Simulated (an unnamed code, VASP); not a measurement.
# Cross-check of SnSO4 between VASP and the unnamed code, part 2 of 2

Wanted: the spread between two codes on one cell, functional and k mesh. Of the first pair: The structure shown is frame 100 of the unnamed code's trajectory.

VASP 6.6.1 and the unnamed code.

So far. Step 6 (VASP: single point, revPBE, pair 2): The run ends at a pressure of 3.15 GPa, with forces up to 5.9 eV/Å.

## Step 9: VASP: single point, revPBE, pair 3

Level of this step: revPBE; plane waves and PAW (Sn_d, S, O) (VASP).

The same cell, functional and mesh now go to VASP, with its own data sets.

INCAR

```
SYSTEM = SnSO4
PREC = Accurate
ENCUT = 520
EDIFF = 1E-06
NELM = 120
ISMEAR = 0
SIGMA = 0.01
LREAL = Auto
ALGO = Normal
GGA = RE
NBANDS = 424
LORBIT = 11
LWAVE = .FALSE.
LCHARG = .FALSE.
ISIF = 2
LASPH = .TRUE.
GGA_COMPAT = .FALSE.
EFERMI = MIDGAP
NCORE = 2
```

POSCAR

```
SnSO4
1.0
    8.7990000000      0.0000000000      0.0000000000
    0.0000000000     10.6380000000      0.0000000000
    0.0000000000      0.0000000000     14.2300000000
Sn S O
16 16 64
Direct
    0.2297761109      0.1527448769      0.1000140548
    0.3135469940      0.3960988908      0.3550597330
    0.8130696670      0.3326095131      0.3897048489
    0.7379588590      0.1135551795      0.1537456079
    0.2170701216      0.1343955631      0.5921995784
    0.3145471076      0.4038447077      0.8498453970
    0.7915785885      0.3683869148      0.9053759663
    0.7153426526      0.1237262643      0.6560997892
    0.1827594045      0.6651814251      0.1021644413
    0.2885782475      0.8736698628      0.3460224877
    0.7751676327      0.8455160745      0.4040688686
    0.7103648142      0.6005546155      0.1442234715
    0.1968519150      0.6128313593      0.6218833450
    0.2640527333      0.8861816131      0.8398313422
    0.7690078418      0.8730964467      0.9130288124
    0.6916467780      0.6253243091      0.6464019677
    0.0796226844      0.1240270728      0.3386788475
    0.4290260257      0.3929404023      0.0899226985
    0.9458233890      0.3670426772      0.1530920590
    0.5787248551      0.1125681519      0.4065073788
    0.0692465053      0.1303534499      0.8345397048
    0.4301397886      0.3724760293      0.5900210822
    0.9182407092      0.3809550667      0.6622347154
    0.5761336516      0.1275709720      0.9024877020
    0.0602000227      0.6267813499      0.3420520028
    0.4335151722      0.8834367362      0.0943921293
    0.9325377884      0.8726546343      0.1627969079
    0.5537674736      0.6114307201      0.4003724526
    0.0736333674      0.6235476593      0.8483766690
    0.4295488124      0.8630005640      0.5908854533
[... 60 atom lines left out ...]
    0.8836458688      0.7540609137      0.5953127196
    0.5782588931      0.7349125776      0.8486999297
    0.9111376293      0.9860030081      0.6050737878
    0.6052051369      0.5000846024      0.8669079410
    0.0738038413      0.7500658018      0.8960505973
    0.4008978293      0.7500846024      0.6505903022
```

KPOINTS

```
Automatic mesh
0
Gamma
1 1 1
0 0 0
```

The projector-augmented-wave data sets are Sn_d, S and O (PBE family, release 64).

Run with:

```console
$ mpirun -np 8 vasp_gam
```

The program printed:

```text
[... set-up lines as in an earlier step ...]
 entering main loop
       N       E                     dE             d eps       ncg     rms          rms(c)
DAV:   1     0.185682627264E+05    0.18568E+05   -0.28838E+05   848   0.237E+03
DAV:   2     0.347074684517E+04   -0.15098E+05   -0.14547E+05   984   0.752E+02
DAV:   3    -0.173650354638E+03   -0.36444E+04   -0.34309E+04   976   0.320E+02
DAV:   4    -0.605671967492E+03   -0.43202E+03   -0.42227E+03   984   0.117E+02
[...]
DAV:  15    -0.541341046132E+03   -0.27498E-04   -0.10001E-04  1120   0.227E-02    0.242E-02
DAV:  16    -0.541341049719E+03   -0.35868E-05   -0.13463E-05  1056   0.788E-03    0.155E-02
DAV:  17    -0.541341050444E+03   -0.72512E-06   -0.15566E-06   576   0.383E-03
   1 F= -.54134105E+03 E0= -.54134105E+03  d E =0.000000E+00
```

OUTCAR, selected parts (step 9):

```text
  Total       26.3273452     38.0333581     28.0716959      1.5992888     -7.6829081      5.1332627
  in kB       31.6679133     45.7485203     33.7661098      1.9237085     -9.2414053      6.1745579
  external PRESSURE =      37.0608478 kB  Pullay stress =       0.0000000 kB

 POSITION                                       TOTAL-FORCE (eV/Angst)
 -----------------------------------------------------------------------------------
      2.02180      1.62490      1.42320        -0.016376     -0.270939     -0.390722
      2.75890      4.21370      5.05250        -0.302589      0.062194     -0.597775
      7.15420      3.53830      5.54550        -0.175333      0.341548      0.019259
      6.49330      1.20800      2.18780        -0.380409      0.084572     -0.334423
      1.91000      1.42970      8.42700        -0.312078     -0.330131      0.221049
      2.76770      4.29610     12.09330        -0.592937     -0.551333      0.497008
      6.96510      3.91890     12.88350         0.578193     -0.150267     -0.380715
      6.29430      1.31620      9.33630         0.421331     -0.184204     -0.205223
      1.60810      7.07620      1.45380         0.392860     -0.300675      0.006128
      2.53920      9.29410      4.92390         0.305112      0.139905      0.064985
      6.82070      8.99460      5.74990         0.116111     -0.576118     -0.008659
      6.25050      6.38870      2.05230        -0.216315      0.194628      0.419708
[...]
3.65960      1.18290      6.31820         2.246560     -0.056248     -0.561440
[...]
-----------------------------------------------------------------------------------
    total drift:                                0.024930      0.005839     -0.056980

  FREE ENERGIE OF THE ION-ELECTRON SYSTEM (eV)
  ---------------------------------------------------
  free  energy   TOTEN  =      -541.3410504440 eV

  energy  without entropy=     -541.3410504440  energy(sigma->0) =     -541.34105044

[... 2 parts as in an earlier step ...]

[... 1 further part left out ...]
[key lines of the parts left out:]
E-fermi :   5.3018
```

The run ends at a pressure of 3.71 GPa, with forces up to 6.2 eV/Å.

## Step 10: Comparison

Forces on 8 of the 96 atoms, those with the largest forces and the largest differences (eV/Å; atoms numbered as in POSCAR):

| atom | unnamed code x, y, z | VASP x, y, z |
| --- | --- | --- |
| S21 | 0.977, 1.941, -2.647 | 0.844, 1.848, -2.418 |
| S24 | -3.083, -4.271, 3.959 | -3.010, -3.923, 3.684 |
| S26 | -1.055, 1.230, -4.621 | -0.966, 1.134, -4.310 |
| S31 | -1.231, -2.970, -0.649 | -1.185, -2.888, -0.586 |
| S32 | 2.817, 0.892, -3.026 | 2.605, 0.876, -2.905 |
| O60 | 0.898, 3.027, -2.434 | 0.814, 2.595, -2.077 |
| O68 | -2.895, -0.524, 0.766 | -2.406, -0.519, 0.604 |
| O80 | -1.015, -2.312, 2.105 | -0.913, -1.927, 1.816 |

The forces differ by 138 meV/Å r.m.s., which is 13.7 % of the r.m.s. force of 1.008 eV/Å (both taken over all components).

## Step 11: Results

| Property | Result |
| --- | --- |
| r.m.s. force difference (single point, revPBE, pair 1) | 14 % of the r.m.s. force |
| r.m.s. force difference (single point, revPBE, pair 2) | 13 % of the r.m.s. force |
| r.m.s. force difference (single point, revPBE, pair 3) | 14 % of the r.m.s. force |

In words: The r.m.s. force difference is 14 % of the r.m.s. force (single point, revPBE, pair 1), beyond the 3 % picked in this series as the mark of a large difference. What causes the difference of the single point, revPBE, pair 1 pair stays open here. What causes the difference of the single point, revPBE, pair 2 pair stays open here. What causes the difference of the single point, revPBE, pair 3 pair stays open here. How closely two codes agree says nothing of how well the functional describes the real material.

[Lines on the potential files, build, host, timing and source positions are cut from VASP's logs without a mark.]

[Logs are printed without paths, hosts, clocks, repeated set-up lines and the standing remarks that a program may print on its own settings, such as how far it seeks lower states.]

[Hosts, paths, dates, database ids (printed as entryN), source tags and the programs' standing remarks are cut or masked in the printed files.]

[VASP runs that did not converge can be left out without a line of their own.]
